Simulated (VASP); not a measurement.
# ScCu (Fm-3m) in VASP: single point with PBEsol

Aim: the single point of ScCu with PBEsol.

Everything below comes from runs of VASP 6.6.1. Logs are shortened: lines on timing, memory, paths and dates and some standing lists are left out, and cuts for length are marked.

## Step 1: The cell of the first run

It takes space group Fm-3m (No. 225, cubic). Conventional cell: a = 5.169 Å, b = 5.169 Å, c = 5.169 Å, α = 90.00°, β = 90.00°, γ = 90.00°. Sc (site symmetry m-3m) has 6 Cu at 2.58 Å within 3.4 Å. Cu (site symmetry m-3m) has 6 Sc at 2.58 Å within 3.4 Å.

## Step 2: Single point, PBEsol

INCAR reads:

```
SYSTEM = ScCu
PREC = Accurate ; ENCUT = 520
EDIFF = 1E-6 ; ISMEAR = 0
SIGMA = 0.15 ; LREAL = .False.
LASPH = .True. ; NELM = 80
ALGO = Fast ; ISIF = 2
LWAVE = .False. ; LCHARG = .True.
GGA = PS ; LELF = .True.
LVHAR = .True. ; NBANDS = 18
```

KPOINTS reads:

```
regular mesh
0
Gamma
  16 16 16
  0 0 0
```

POSCAR reads:

```
ScCu
1.0
    3.4457185501      0.8614296375      0.8614296375
    0.8614296375      3.4457185501      0.8614296375
    0.8614296375      0.8614296375      3.4457185501
Sc Cu
1 1
Direct
    0.5000000000      0.5000000000      0.5000000000
    0.0000000000      0.0000000000      0.0000000000
```

Potentials or basis: VASP PAW PBE potentials, release 64 (Sc_sv, Cu).

Command:

```sh
> cat potpaw_PBE.64/Sc_sv/POTCAR potpaw_PBE.64/Cu/POTCAR > POTCAR
> mpirun -np 1 vasp_std > vasp.out
```

OUTCAR:

```text
SYSTEM = ScCu
   PREC = Accurate
   ENCUT = 520
   EDIFF = 1E-6
   ISMEAR = 0
   LREAL = .False.
   LASPH = .True.
   NELM = 80
   ISIF = 2
   GGA = PS

 ion  position               nearest neighbor table
   1  0.500  0.500  0.500-   2 2.58   2 2.58   2 2.58   2 2.58   2 2.58   2 2.58
   2  0.000  0.000  0.000-   1 2.58   1 2.58   1 2.58   1 2.58   1 2.58   1 2.58

  LATTYP: Found a face centered cubic cell.
 ALAT       =     5.1685778251

  Lattice vectors:

 A1 = (   3.4457185501,   0.8614296375,   0.8614296375)
 A2 = (   0.8614296375,   3.4457185501,   0.8614296375)
 A3 = (   0.8614296375,   0.8614296375,   3.4457185501)

Analysis of symmetry for initial positions (statically):
=====================================================================
 Subroutine PRICEL returns:
 Original cell was already a primitive cell.

 Routine SETGRP: Setting up the symmetry group for a
 face centered cubic supercell.

 Subroutine GETGRP returns: Found 48 space group operations
 (whereof 48 operations were pure point group operations)
 out of a pool of 48 trial point group operations.

The static configuration has the point symmetry O_h .

Analysis of symmetry for dynamics (positions and initial velocities):
=====================================================================
 Subroutine PRICEL returns:
 Original cell was already a primitive cell.

 Routine SETGRP: Setting up the symmetry group for a
 face centered cubic supercell.

 Subroutine GETGRP returns: Found 48 space group operations
 (whereof 48 operations were pure point group operations)
 out of a pool of 48 trial point group operations.

The dynamic configuration has the point symmetry O_h .

 Subroutine INISYM returns: Found 48 space group operations
 (whereof 48 operations are pure point group operations),
 and found     1 'primitive' translations

----------------------------------------------------------------------------------------

                                     Primitive cell

  volume of cell :      34.5186

  direct lattice vectors                    reciprocal lattice vectors
     3.445718550  0.861429638  0.861429638     0.322461366 -0.064492273 -0.064492273
     0.861429638  3.445718550  0.861429638    -0.064492273  0.322461366 -0.064492273
     0.861429638  0.861429638  3.445718550    -0.064492273 -0.064492273  0.322461366

  length of vectors
     3.654736429  3.654736429  3.654736429     0.335111682  0.335111682  0.335111682

  position of ions in fractional coordinates (direct lattice)
     0.500000000  0.500000000  0.500000000
     0.000000000  0.000000000  0.000000000

  ion indices of the primitive-cell ions
   primitive index   ion index
                 1           1
                 2           2

----------------------------------------------------------------------------------------

 KPOINTS: regular mesh

Automatic generation of k-mesh.
 Grid dimensions read from file:
 generate k-points for:   16   16   16

 Generating k-lattice:

  Cartesian coordinates                     Fractional coordinates (reciprocal lattice)
     0.020153835 -0.004030767 -0.004030767     0.062500000  0.000000000  0.000000000
    -0.004030767  0.020153835 -0.004030767     0.000000000  0.062500000  0.000000000
    -0.004030767 -0.004030767  0.020153835     0.000000000  0.000000000  0.062500000

  Length of vectors
     0.020944480  0.020944480  0.020944480

  Shift w.r.t. Gamma in fractional coordinates (k-lattice)
     0.000000000  0.000000000  0.000000000

 Subroutine IBZKPT returns following result:
 ===========================================

 Found    145 irreducible k-points:

 Following reciprocal coordinates:
            Coordinates               Weight
  0.000000  0.000000  0.000000      1.000000
  0.062500 -0.000000 -0.000000      8.000000
  0.125000 -0.000000 -0.000000      8.000000
  0.187500  0.000000  0.000000      8.000000
  0.250000 -0.000000 -0.000000      8.000000
  0.312500 -0.000000 -0.000000      8.000000
[... 16 lines left out ...]
 -0.125000  0.062500  0.000000     24.000000
 -0.062500  0.062500  0.000000     12.000000
 [... further k-points ...]
   k-points           NKPTS =    145   k-points in BZ     NKDIM =    145   number of bands    NBANDS=     18
   number of dos      NEDOS =    301   number of ions     NIONS =      2
   total plane-waves  NPLWV =  21952
   dimension x,y,z NGX =    28 NGY =   28 NGZ =   28
   dimension x,y,z NGXF=    56 NGYF=   56 NGZF=   56
   ions per type =               1   1
   NGX,Y,Z   is equivalent  to a cutoff of  12.74, 12.74, 12.74 a.u.
   NGXF,Y,Z  is equivalent  to a cutoff of  25.47, 25.47, 25.47 a.u.
 SYSTEM =  ScCu
   PREC   = accura    normal or accurate (medium, high low for compatibility)
   ISTART =      0    job   : 0-new  1-cont  2-samecut
   ICHARG =      2    charge: 1-file 2-atom 10-const
   ISPIN  =      1    spin polarized calculation?
   LNONCOLLINEAR =      F non collinear calculations
   LSORBIT =      F    spin-orbit coupling
   LASPH  =      T    aspherical Exc in radial PAW
   ENCUT  =  520.0 eV  38.22 Ry    6.18 a.u.   6.80  6.80  6.80*2*pi/ulx,y,z
   NELM   =     80;   NELMIN=  2; NELMDL= -5     # of ELM steps
   EDIFF  = 0.1E-05   stopping-criterion for ELM
   LREAL  =      F    real-space projection
   EDIFFG = 0.1E-04   stopping-criterion for IOM
   NSW    =      0    number of steps for IOM
   IBRION =     -1    ionic relax: 0-MD 1-quasi-New 2-CG
   NFREE  =      0    steps in history (QN), initial steepest desc. (CG)
   ISIF   =      2    stress and relaxation
   ISYM   =      2    0-nonsym 1-usesym 2-fastsym
   POTIM  = 0.5000    time-step for ionic-motion
   TEBEG  =    0.0;   TEEND  =   0.0 temperature during run
   PSTRESS=    0.0 pullay stress
   NELECT =      22.0000    total number of electrons
   NUPDOWN=      -1.0000    fix difference up-down
   EMIN   =  10.00;   EMAX   =-10.00  energy-range for DOS
   EFERMI =   0.00;   METHOD = LEGACY
   ISMEAR =     0;   SIGMA  =   0.15  broadening in eV -4-tet -1-fermi 0-gaus
   EFERMI_NEDOS =   21; number of points for ismear=-14 and -15
   IALGO  =     68    algorithm
   IMIX   =      4    mixing-type and parameters
     AMIX     =   0.40;   BMIX     =  1.00
     AMIX_MAG =   1.60;   BMIX_MAG =  1.00
  volume/ion in A,a.u.               =      17.26       116.47
  Fermi-wavevector in a.u.,A,eV,Ry     =   1.408850  2.662340 27.005625  1.984857
  Thomas-Fermi vector in A             =   2.530966
   LORBIT       =      0    0 simple, 1 ext, 2 COOP (PROOUT), +10 PAW based schemes
   GGA     = PS    functional components
   LHFCALC =     F    Hartree Fock is set to
   AEXX    =    0.0000 exact exchange contribution
   IVDW    =     0    specifies the selected vdW correction
   LEPSILON=     F    determine dielectric tensor
   LRPA    =     F    only Hartree local field effects (RPA)
 non-spin polarized calculation
 RMM-DIIS sequential band-by-band and
 Gauss-broadening in eV      SIGMA  =   0.15
  energy-cutoff  :      520.00
  volume of cell :       34.52
 maximum number of plane-waves:       950
   NGX = 13   NGY = 13   NGZ = 13

 number of electron      21.9999990 magnetization

 Free energy of the ion-electron system (eV)
  ---------------------------------------------------
  ext. energy  EPLUGINS =         0.00000000
  ---------------------------------------------------
  free energy    TOTEN  =       -10.70029766 eV

  energy without entropy =      -10.68117635  energy(sigma->0) =      -10.69073701

 E-fermi :   5.3581     XC(G=0): -11.2068

 val. band max:        5.3240290909   @ k =  -0.4375   0.2500  -0.0000
 cond. band min:       5.3585743518   @ k =  -0.3750   0.2500   0.0625
 fundamental gap:      0.0345452609
 Fermi energy:         5.3581318949

 k-point     1 :       0.0000    0.0000    0.0000
  band No.  band energies     occupation
      1     -44.0032      2.00000
      2     -22.6766      2.00000
      3     -22.6766      2.00000
      4     -22.6766      2.00000
      5      -1.6677      2.00000
      6       1.2458      2.00000
[... 10 lines left out ...]
     17      13.9657      0.00000
     18      13.9686      0.00000

 k-point     2 :       0.0625   -0.0000   -0.0000
  band No.  band energies     occupation
      1     -44.0026      2.00000
      2     -22.6826      2.00000
      3     -22.6776      2.00000
      4     -22.6776      2.00000
      5      -1.5909      2.00000
      6       1.2615      2.00000
[... 10 lines left out ...]
     17      14.0979      0.00000
     18      14.0995      0.00000

 k-point     3 :       0.1250   -0.0000   -0.0000
  band No.  band energies     occupation
      1     -44.0009      2.00000
      2     -22.6996      2.00000
      3     -22.6805      2.00000
      4     -22.6805      2.00000
      5      -1.3634      2.00000
      6       1.3068      2.00000
[... 10 lines left out ...]
     17      14.4484      0.00000
     18      14.5682      0.00000

 k-point     4 :       0.1875    0.0000    0.0000
  band No.  band energies     occupation
      1     -43.9982      2.00000
      2     -22.7249      2.00000
      3     -22.6848      2.00000
      4     -22.6848      2.00000
      5      -0.9939      2.00000
      6       1.3763      2.00000
[... 375 lines left out ...]
      4     -22.6858      2.00000
      5      -0.7820      2.00000
      6       1.3813      2.00000
[... 10 lines left out ...]
     17      14.1110      0.00000
     18      15.8052      0.00000

 k-point    23 :      -0.1250    0.0625    0.0000
  band No.  band energies     occupation
      1     -43.9996      2.00000
      2     -22.7101      2.00000
      3     -22.6855      2.00000
      4     -22.6814      2.00000
      5      -1.1909      2.00000
      6       1.3176      2.00000
[... 10 lines left out ...]
     17      13.8638      0.00000
     18      15.3849      0.00000

 k-point    24 :      -0.0625    0.0625    0.0000
  band No.  band energies     occupation
      1     -44.0016      2.00000
      2     -22.6913      2.00000
      3     -22.6808      2.00000
      4     -22.6786      2.00000
      5      -1.4644      2.00000
      6       1.2752      2.00000
[... 10 lines left out ...]
     17      13.7905      0.00000
     18      14.6556      0.00000

 [... further k-points ...]
[... 5 lines left out ...]
  --------------------------------------------------------------------------------------
  -------------------------------------------------------------------------------------
  Total        1.5708704      1.5708704      1.5708704     -0.0000000     -0.0000000     -0.0000000
  in kB       72.9117863     72.9117863     72.9117863     -0.0000000     -0.0000000     -0.0000000
  external PRESSURE =      72.9117863 kB  Pullay stress =       0.0000000 kB

 VOLUME and BASIS-vectors are now :
 -----------------------------------------------------------------------------
  energy-cutoff  :      520.00
  volume of cell :       34.52
      direct lattice vectors                 reciprocal lattice vectors
     3.445718550  0.861429638  0.861429638     0.322461366 -0.064492273 -0.064492273
     0.861429638  3.445718550  0.861429638    -0.064492273  0.322461366 -0.064492273
     0.861429638  0.861429638  3.445718550    -0.064492273 -0.064492273  0.322461366

 POSITION                                       TOTAL-FORCE (eV/Angst)
 -----------------------------------------------------------------------------------
      2.58429      2.58429      2.58429         0.000000      0.000000      0.000000
      0.00000      0.00000      0.00000        -0.000000     -0.000000     -0.000000
 -----------------------------------------------------------------------------------
    total drift:                                0.000000      0.000000      0.000000

  FREE ENERGIE OF THE ION-ELECTRON SYSTEM (eV)
  ---------------------------------------------------
  free  energy   TOTEN  =       -10.7002976633 eV

  energy  without entropy=      -10.6811763475  energy(sigma->0) =      -10.69073701
```

It took 1.9 min on 1 thread of Oxide Virtual Turin-like, shared host; peak memory 0.19 GiB.

Results:

```
Free energy            : -10.7003 eV
Pressure               : 7.3 GPa
Band gap on the k mesh : zero (band 11 reaches 7.22 eV, above the bottom of band 12 at 4.91 eV)
```

Levels at points of the mesh, in eV from the Fermi level:
| k point | band 8 | band 9 | band 10 | band 11 | band 12 | band 13 | band 14 | band 15 |
| --- | --- | --- | --- | --- | --- | --- | --- | --- |
| (0.00, 0.00, 0.00) | -3.96 | -3.96 | -3.96 | 1.86 | 1.86 | 1.86 | 2.89 | 2.89 |
| (0.50, 0.00, 0.00) | -3.43 | -3.43 | -2.97 | -2.08 | 0.30 | 0.30 | 2.77 | 2.77 |
| (0.50, 0.50, 0.00) | -3.35 | -3.35 | -3.14 | -0.95 | 0.82 | 3.14 | 3.14 | 3.32 |

Caveat: the PAW data sets were made with another functional, which shifts forces and pressure a little.
